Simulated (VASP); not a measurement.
# CuPd (Pm-3m) in VASP: a series of runs

CuPd is run at these levels: PBEsol; tasks: relaxation of cell and atoms.

Program: VASP 6.6.1. These are calculated values, not measurements. Logs are shortened: lines on timing, memory, paths and dates and some standing lists are left out, and cuts for length are marked.

## (1) The cell of the first run

Symmetry: Pm-3m, No. 221, cubic system. The conventional cell has a = 2.962 Å, b = 2.962 Å, c = 2.962 Å, α = 90.00°, β = 90.00°, γ = 90.00°. Cu (site symmetry m-3m) has 8 Pd at 2.56 Å and 6 Cu at 2.96 Å within 3.4 Å. Within 3.4 Å of Pd (site symmetry m-3m) lie 8 Cu at 2.56 Å and 6 Pd at 2.96 Å.

## (2) Relaxation of cell and atoms, PBEsol, target pressure 7 GPa, at which the enthalpy is minimised

File INCAR:

```
SYSTEM = CuPd
  ALGO = Normal
  EDIFF = 1E-6
  EDIFFG = -0.002
  ENCUT = 600
  GGA = PS
  IBRION = 2
  ISIF = 3
  ISMEAR = -1
  LASPH = .True.
  LCHARG = .False.
  LREAL = .False.
  LWAVE = .False.
  NELM = 60
  NSW = 100
  PREC = Accurate
  PSTRESS = 70.0
  SIGMA = 0.1
```

File KPOINTS:

```
k-points
0
Gamma
  16 16 16
  0 0 0
```

File POSCAR:

```
CuPd
1.0
    2.9617297411      0.0000000000      0.0000000000
    0.0000000000      2.9617297411      0.0000000000
    0.0000000000      0.0000000000      2.9617297411
Cu Pd
1 1
Direct
    0.0000000000      0.0000000000      0.0000000000
    0.5000000000      0.5000000000      0.5000000000
```

Potentials or basis: VASP PAW PBE potentials, release 64 (Cu, Pd).

The run is started by

```sh
> cat potpaw_PBE.64/Cu/POTCAR potpaw_PBE.64/Pd/POTCAR > POTCAR
> mpirun -np 1 vasp_std > vasp.out
```

OUTCAR:

```text
SYSTEM = CuPd
   EDIFF = 1E-6
   EDIFFG = -0.002
   ENCUT = 600
   GGA = PS
   IBRION = 2
   ISIF = 3
   ISMEAR = -1
   LASPH = .True.
   LREAL = .False.
   NELM = 60
   NSW = 100
   PREC = Accurate
   PSTRESS = 70.0

 ion  position               nearest neighbor table
   1  0.000  0.000  0.000-   2 2.56   2 2.56   2 2.56   2 2.56   2 2.56   2 2.56   2 2.56   2 2.56

   2  0.500  0.500  0.500-   1 2.56   1 2.56   1 2.56   1 2.56   1 2.56   1 2.56   1 2.56   1 2.56

  LATTYP: Found a simple cubic cell.
 ALAT       =     2.9617297411

  Lattice vectors:

 A1 = (   2.9617297411,   0.0000000000,   0.0000000000)
 A2 = (   0.0000000000,   2.9617297411,   0.0000000000)
 A3 = (   0.0000000000,   0.0000000000,   2.9617297411)

Analysis of symmetry for initial positions (statically):
=====================================================================
 Subroutine PRICEL returns:
 Original cell was already a primitive cell.

 Routine SETGRP: Setting up the symmetry group for a
 simple cubic supercell.

 Subroutine GETGRP returns: Found 48 space group operations
 (whereof 48 operations were pure point group operations)
 out of a pool of 48 trial point group operations.

The static configuration has the point symmetry O_h .

Analysis of symmetry for dynamics (positions and initial velocities):
=====================================================================
 Subroutine PRICEL returns:
 Original cell was already a primitive cell.

 Routine SETGRP: Setting up the symmetry group for a
 simple cubic supercell.

 Subroutine GETGRP returns: Found 48 space group operations
 (whereof 48 operations were pure point group operations)
 out of a pool of 48 trial point group operations.

The dynamic configuration has the point symmetry O_h .

 Subroutine INISYM returns: Found 48 space group operations
 (whereof 48 operations are pure point group operations),
 and found     1 'primitive' translations

----------------------------------------------------------------------------------------

                                     Primitive cell

  volume of cell :      25.9798

  direct lattice vectors                    reciprocal lattice vectors
     2.961729741  0.000000000  0.000000000     0.337640530  0.000000000  0.000000000
     0.000000000  2.961729741  0.000000000     0.000000000  0.337640530  0.000000000
     0.000000000  0.000000000  2.961729741     0.000000000  0.000000000  0.337640530

  length of vectors
     2.961729741  2.961729741  2.961729741     0.337640530  0.337640530  0.337640530

  position of ions in fractional coordinates (direct lattice)
     0.000000000  0.000000000  0.000000000
     0.500000000  0.500000000  0.500000000

  ion indices of the primitive-cell ions
   primitive index   ion index
                 1           1
                 2           2

----------------------------------------------------------------------------------------

 KPOINTS: k-points

Automatic generation of k-mesh.
 Grid dimensions read from file:
 generate k-points for:   16   16   16

 Generating k-lattice:

  Cartesian coordinates                     Fractional coordinates (reciprocal lattice)
     0.021102533  0.000000000  0.000000000     0.062500000  0.000000000  0.000000000
     0.000000000  0.021102533  0.000000000     0.000000000  0.062500000  0.000000000
     0.000000000  0.000000000  0.021102533     0.000000000  0.000000000  0.062500000

  Length of vectors
     0.021102533  0.021102533  0.021102533

  Shift w.r.t. Gamma in fractional coordinates (k-lattice)
     0.000000000  0.000000000  0.000000000

 Subroutine IBZKPT returns following result:
 ===========================================

 Found    165 irreducible k-points:

 Following reciprocal coordinates:
            Coordinates               Weight
  0.000000  0.000000  0.000000      1.000000
  0.062500  0.000000  0.000000      6.000000
  0.125000  0.000000  0.000000      6.000000
  0.187500  0.000000  0.000000      6.000000
  0.250000  0.000000  0.000000      6.000000
  0.312500  0.000000  0.000000      6.000000
[... 16 lines left out ...]
  0.437500  0.125000  0.000000     24.000000
  0.500000  0.125000  0.000000     12.000000
 [... further k-points ...]
   k-points           NKPTS =    165   k-points in BZ     NKDIM =    165   number of bands    NBANDS=     14
   number of dos      NEDOS =    301   number of ions     NIONS =      2
   total plane-waves  NPLWV =  13824
   dimension x,y,z NGX =    24 NGY =   24 NGZ =   24
   dimension x,y,z NGXF=    48 NGYF=   48 NGZF=   48
   ions per type =               1   1
   NGX,Y,Z   is equivalent  to a cutoff of  13.47, 13.47, 13.47 a.u.
   NGXF,Y,Z  is equivalent  to a cutoff of  26.94, 26.94, 26.94 a.u.
 SYSTEM =  CuPd
   PREC   = accura    normal or accurate (medium, high low for compatibility)
   ISTART =      0    job   : 0-new  1-cont  2-samecut
   ICHARG =      2    charge: 1-file 2-atom 10-const
   ISPIN  =      1    spin polarized calculation?
   LNONCOLLINEAR =      F non collinear calculations
   LSORBIT =      F    spin-orbit coupling
   LASPH  =      T    aspherical Exc in radial PAW
   ENCUT  =  600.0 eV  44.10 Ry    6.64 a.u.   5.92  5.92  5.92*2*pi/ulx,y,z
   NELM   =     60;   NELMIN=  2; NELMDL= -5     # of ELM steps
   EDIFF  = 0.1E-05   stopping-criterion for ELM
   LREAL  =      F    real-space projection
   EDIFFG = -.2E-02   stopping-criterion for IOM
   NSW    =    100    number of steps for IOM
   IBRION =      2    ionic relax: 0-MD 1-quasi-New 2-CG
   NFREE  =      1    steps in history (QN), initial steepest desc. (CG)
   ISIF   =      3    stress and relaxation
   ISYM   =      2    0-nonsym 1-usesym 2-fastsym
   POTIM  = 0.5000    time-step for ionic-motion
   TEBEG  =    0.0;   TEEND  =   0.0 temperature during run
   PSTRESS=   70.0 pullay stress
   NELECT =      21.0000    total number of electrons
   NUPDOWN=      -1.0000    fix difference up-down
   EMIN   =  10.00;   EMAX   =-10.00  energy-range for DOS
   EFERMI =   0.00;   METHOD = LEGACY
   ISMEAR =    -1;   SIGMA  =   0.10  broadening in eV -4-tet -1-fermi 0-gaus
   EFERMI_NEDOS =   21; number of points for ismear=-14 and -15
   IALGO  =     38    algorithm
   IMIX   =      4    mixing-type and parameters
     AMIX     =   0.40;   BMIX     =  1.00
     AMIX_MAG =   1.60;   BMIX_MAG =  1.00
  volume/ion in A,a.u.               =      12.99        87.66
  Fermi-wavevector in a.u.,A,eV,Ry     =   1.524998  2.881828 31.641951  2.325618
  Thomas-Fermi vector in A             =   2.633228
   LORBIT       =      0    0 simple, 1 ext, 2 COOP (PROOUT), +10 PAW based schemes
   GGA     = PS    functional components
   LHFCALC =     F    Hartree Fock is set to
   AEXX    =    0.0000 exact exchange contribution
   IVDW    =     0    specifies the selected vdW correction
   LEPSILON=     F    determine dielectric tensor
   LRPA    =     F    only Hartree local field effects (RPA)
 conjugate gradient relaxation of ions
 non-spin polarized calculation
  energy-cutoff  :      600.00
  volume of cell :       25.98
 maximum number of plane-waves:       912
 NGX is ok and might be reduce to    24
   NGX = 11   NGY = 11   NGZ = 11

--------------------------------------- Ionic step        1  -------------------------------------------

 number of electron      21.0000021 magnetization

 Free energy of the ion-electron system (eV)
  ---------------------------------------------------
  ext. energy  EPLUGINS =         0.00000000
  ---------------------------------------------------
  free energy    TOTEN  =       -10.51843020 eV

  energy without entropy =      -10.47094584  energy(sigma->0) =      -10.49468802

------------------------ aborting loop because EDIFF is reached ----------------------------------------

  FORCE on cell =-STRESS in cart. coord.  units (eV):
  Direction    XX          YY          ZZ          XY          YZ          ZX
  --------------------------------------------------------------------------------------
  -------------------------------------------------------------------------------------
  Total        0.0695087      0.0695087      0.0695087      0.0000000      0.0000000     -0.0000000
  in kB        4.2866046      4.2866046      4.2866046      0.0000000      0.0000000     -0.0000000
  external PRESSURE =     -65.7133954 kB  Pullay stress =      70.0000000 kB
[... 251 lines left out ...]
  enthalpy is  TOTEN    =        -9.4019863979 eV   P V=        1.0981580703

--------------------------------------- Ionic step        8  -------------------------------------------

 number of electron      21.0000000 magnetization

 Free energy of the ion-electron system (eV)
  ---------------------------------------------------
  ext. energy  EPLUGINS =         0.00000000
  ---------------------------------------------------
  free energy    TOTEN  =       -10.49983564 eV

  energy without entropy =      -10.45308817  energy(sigma->0) =      -10.47646190

 E-fermi :   9.1226     XC(G=0): -13.4948

 val. band max:        9.1127396929   @ k =   0.5000   0.2500   0.0000
 cond. band min:       9.1291929686   @ k =   0.4375   0.1875   0.1250
 fundamental gap:      0.0164532757
 Fermi energy:         9.1225557137

 k-point     1 :       0.0000    0.0000    0.0000
  band No.  band energies     occupation
      1       0.8139      2.00000
      2       4.1218      2.00000
      3       4.1218      2.00000
      4       6.4283      2.00000
      5       6.4283      2.00000
      6       6.4283      2.00000
      7       7.8780      1.99999
      8       7.8780      1.99999
      9       8.9468      1.70586
     10       8.9468      1.70586
     11       8.9468      1.70586
     12      18.2328      0.00000
     13      18.2328      0.00000
     14      18.2328      0.00000
[... 375 lines left out ...]
 k-point    24 :       0.5000    0.1250    0.0000
  band No.  band energies     occupation
      1       4.3348      2.00000
      2       4.5878      2.00000
      3       5.6126      2.00000
      4       6.2478      2.00000
      5       6.3128      2.00000
      6       6.5527      2.00000
      7       7.1256      2.00000
      8       7.1895      2.00000
      9       7.8173      2.00000
     10       8.2934      1.99950
     11       8.6114      1.98802
     12      10.2963      0.00002
     13      21.9449      0.00000
     14      23.0628      0.00000

 [... further k-points ...]

------------------------ aborting loop because EDIFF is reached ----------------------------------------

  FORCE on cell =-STRESS in cart. coord.  units (eV):
  Direction    XX          YY          ZZ          XY          YZ          ZX
  --------------------------------------------------------------------------------------
  -------------------------------------------------------------------------------------
  Total        1.0982988      1.0982988      1.0982988     -0.0000000     -0.0000000      0.0000000
  in kB       70.0288280     70.0288280     70.0288280     -0.0000000     -0.0000000      0.0000000
  external PRESSURE =       0.0288280 kB  Pullay stress =      70.0000000 kB
[... 17 lines left out ...]
  FREE ENERGIE OF THE ION-ELECTRON SYSTEM (eV)
  ---------------------------------------------------
  free  energy   TOTEN  =       -10.4998356352 eV

  energy  without entropy=      -10.4530881678  energy(sigma->0) =      -10.47646190

  enthalpy is  TOTEN    =        -9.4019889470 eV   P V=        1.0978466882

 reached required accuracy - stopping structural energy minimisation
```

Wall time 3.7 min (1 thread of Intel Xeon Platinum 8259CL at 2.50GHz (Skylake/Cascade Lake), shared host); peak memory 0.22 GiB.

Results:

```yaml
Free_energy: -10.4998 eV
Relaxed_volume: 12.56 Å³/atom
Relaxed_cell: a = 2.929 Å, b = 2.929 Å, c = 2.929 Å, α = 90.00°, β = 90.00°, γ = 90.00°
Space_group_after_relaxing_to_0.1_Å: Pm-3m (No. 221)
Energy_change_on_relaxing_the_run_minimises_the_enthalpy: +9.3 meV/atom
Ionic_steps: 8
Pressure_after_relaxing: 7.0 GPa
Band_gap_on_the_k_mesh: zero (an odd number of electrons rules out a gap without spin polarisation)
```

The path:
```csv
step,energy change (eV),largest force (eV/Å),pressure (GPa),volume (Å³)
1,0.0000,0.0000,0.43,25.98
2,0.1025,0.0000,18.01,24.03
3,0.0186,0.0000,6.97,25.13
4,0.0193,0.0000,7.05,25.11
5,0.0187,0.0000,7.08,25.12
6,0.0171,0.0000,6.78,25.16
7,0.0183,0.0000,6.82,25.13
8,0.0186,0.0000,7.00,25.13
```

Final structure:
```yaml
crystal:
  lattice:
    - [2.92899, 0.00000, 0.00000]
    - [0.00000, 2.92899, 0.00000]
    - [0.00000, 0.00000, 2.92899]
  atoms:
    - { symbol: Cu, position: [0.00000, 0.00000, 0.00000] }
    - { symbol: Pd, position: [0.50000, 0.50000, 0.50000] }
```

Caveat: the cell is relaxed towards a set pressure, so the run minimises the enthalpy, not the energy; the PAW data sets were made with another functional, which shifts forces and pressure a little.

## (3) Relaxation of cell and atoms, PBEsol, target pressure 10 GPa, at which the enthalpy is minimised

File INCAR:

```
SYSTEM = CuPd
PREC = Accurate
ENCUT = 600
EDIFF = 1E-7
ISMEAR = -1
SIGMA = 0.1
LREAL = .False.
LASPH = .True.
NELM = 60
ALGO = Normal
ISIF = 3
LWAVE = .False.
LCHARG = .False.
GGA = PS
IBRION = 2
NSW = 100
EDIFFG = -0.002
PSTRESS = 100.0
```

File KPOINTS:

```
Automatic mesh
0
Gamma
  16 16 16
  0 0 0
```

POSCAR is that of step 2.

Potentials or basis: VASP PAW PBE potentials, release 64 (Cu, Pd).

The run is started by

```sh
> cat potpaw_PBE.64/Cu/POTCAR potpaw_PBE.64/Pd/POTCAR > POTCAR
> mpirun -np 1 vasp_std > vasp.out
```

OUTCAR:

```text
SYSTEM = CuPd
   PREC = Accurate
   ENCUT = 600
   EDIFF = 1E-7
   ISMEAR = -1
   LREAL = .False.
   LASPH = .True.
   NELM = 60
   ISIF = 3
   GGA = PS
   IBRION = 2
   NSW = 100
   EDIFFG = -0.002
   PSTRESS = 100.0

 ion  position               nearest neighbor table
   1  0.000  0.000  0.000-   2 2.56   2 2.56   2 2.56   2 2.56   2 2.56   2 2.56   2 2.56   2 2.56

   2  0.500  0.500  0.500-   1 2.56   1 2.56   1 2.56   1 2.56   1 2.56   1 2.56   1 2.56   1 2.56

  LATTYP: Found a simple cubic cell.
 ALAT       =     2.9617297411

  Lattice vectors:

 A1 = (   2.9617297411,   0.0000000000,   0.0000000000)
 A2 = (   0.0000000000,   2.9617297411,   0.0000000000)
 A3 = (   0.0000000000,   0.0000000000,   2.9617297411)

Analysis of symmetry for initial positions (statically):
=====================================================================
 Subroutine PRICEL returns:
 Original cell was already a primitive cell.

 Routine SETGRP: Setting up the symmetry group for a
 simple cubic supercell.

 Subroutine GETGRP returns: Found 48 space group operations
 (whereof 48 operations were pure point group operations)
 out of a pool of 48 trial point group operations.

The static configuration has the point symmetry O_h .

Analysis of symmetry for dynamics (positions and initial velocities):
=====================================================================
 Subroutine PRICEL returns:
 Original cell was already a primitive cell.

 Routine SETGRP: Setting up the symmetry group for a
[... 165 lines left out ...]
  external PRESSURE =     -97.5534642 kB  Pullay stress =     100.0000000 kB
[... 25 lines left out ...]
--------------------------------------- Ionic step        2  -------------------------------------------

 number of electron      20.9999985 magnetization

 E-fermi :  10.4740     XC(G=0): -14.0159

 val. band max:       10.4728657530   @ k =   0.5000   0.4375   0.0000
 cond. band min:      10.4804434082   @ k =   0.4375   0.1875   0.1250
 fundamental gap:      0.0075776552
 Fermi energy:        10.4739863554

 k-point     1 :       0.0000    0.0000    0.0000
  band No.  band energies     occupation
      1       1.5002      2.00000
      2       4.7988      2.00000
      3       4.7988      2.00000
      4       7.4458      2.00000
      5       7.4458      2.00000
      6       7.4458      2.00000
      7       9.0856      2.00000
      8       9.0856      2.00000
      9      10.3135      1.66550
     10      10.3135      1.66550
     11      10.3135      1.66550
     12      19.9448      0.00000
     13      19.9448      0.00000
     14      19.9448      0.00000
[... 466 lines left out ...]
--------------------------------------- Ionic step        4  -------------------------------------------

 number of electron      20.9999997 magnetization

 Free energy of the ion-electron system (eV)
  ---------------------------------------------------
  ext. energy  EPLUGINS =         0.00000000
  ---------------------------------------------------
  free energy    TOTEN  =       -10.48215351 eV

  energy without entropy =      -10.43572677  energy(sigma->0) =      -10.45894014

 E-fermi :   9.3308     XC(G=0): -13.5776

 val. band max:        9.3303056032   @ k =   0.4375   0.4375   0.0000
 cond. band min:       9.3375850814   @ k =   0.4375   0.1875   0.1250
 fundamental gap:      0.0072794782
 Fermi energy:         9.3308046608

 k-point     1 :       0.0000    0.0000    0.0000
  band No.  band energies     occupation
      1       0.9185      2.00000
      2       4.2276      2.00000
      3       4.2276      2.00000
      4       6.5861      2.00000
      5       6.5861      2.00000
      6       6.5861      2.00000
      7       8.0649      1.99999
      8       8.0649      1.99999
      9       9.1575      1.69954
     10       9.1575      1.69954
     11       9.1575      1.69954
     12      18.4984      0.00000
     13      18.4984      0.00000
     14      18.4984      0.00000
[... 424 lines left out ...]
  energy  without entropy=      -10.4357267689  energy(sigma->0) =      -10.45894014

  enthalpy is  TOTEN    =        -8.9346709903 eV   P V=        1.5474825201

 reached required accuracy - stopping structural energy minimisation
```

OSZICAR:

```text
N       E                     dE             d eps       ncg     rms          rms(c)
DAV:   1     0.130596383861E+03    0.13060E+03   -0.11577E+04  4824   0.240E+03
DAV:   2    -0.684373010176E+01   -0.13744E+03   -0.13125E+03  4722   0.358E+02
DAV:   3    -0.120595953589E+02   -0.52159E+01   -0.50592E+01  5474   0.833E+01
[... 41 lines left out ...]
DAV:   3    -0.104821878791E+02    0.82598E-04   -0.96771E-04  5010   0.162E+00    0.535E-02
DAV:   4    -0.104821563432E+02    0.31536E-04   -0.81862E-05  5890   0.463E-01    0.183E-02
DAV:   5    -0.104821539343E+02    0.24090E-05   -0.12728E-05  6982   0.128E-01    0.428E-03
DAV:   6    -0.104821535808E+02    0.35346E-06   -0.17957E-06  6946   0.332E-02    0.799E-04
DAV:   7    -0.104821535104E+02    0.70413E-07   -0.22055E-08  2394   0.403E-03
   4 F= -.89346710E+01 E0= -.89114576E+01  d E =-.377736E-01
```

Wall time 2.9 min (1 thread of Intel Xeon Platinum 8259CL at 2.50GHz (Skylake/Cascade Lake), shared host); peak memory 0.22 GiB.

What came out:

```
Free energy                                                : -10.4822 eV
Relaxed volume                                             : 12.40 Å³/atom
Relaxed cell                                               : a = 2.916 Å, b = 2.916 Å, c = 2.916 Å, α = 90.00°, β = 90.00°, γ = 90.00°
Space group after relaxing (to 0.1 Å)                      : Pm-3m (No. 221)
Energy change on relaxing (the run minimises the enthalpy) : +18.1 meV/atom
Ionic steps                                                : 4
Pressure after relaxing                                    : 10.0 GPa
Band gap on the k mesh                                     : zero (an odd number of electrons rules out a gap without spin polarisation)
```

The path:
```
step  energy change (eV)  largest force (eV/Å)  pressure (GPa)  volume (Å³)
   1              0.0000                0.0000            0.24        25.98
   2              0.2361                0.0000           29.51        23.12
   3              0.0349                0.0000            9.84        24.82
   4              0.0363                0.0000           10.01        24.79
```

Final structure:
```xyz
2
Lattice="2.9159 0.0000 0.0000 0.0000 2.9159 0.0000 0.0000 0.0000 2.9159" Properties=species:S:1:pos:R:3 pbc="T T T"
Cu    0.0000    0.0000    0.0000
Pd    1.4580    1.4580    1.4580
```

Caveat: the cell is relaxed towards a set pressure, so the run minimises the enthalpy, not the energy; the PAW data sets were made with another functional, which shifts forces and pressure a little.

(Continued in part 2 of 2.)

The gap in the log of VASP goes by the Fermi energy; the results here count the filled bands.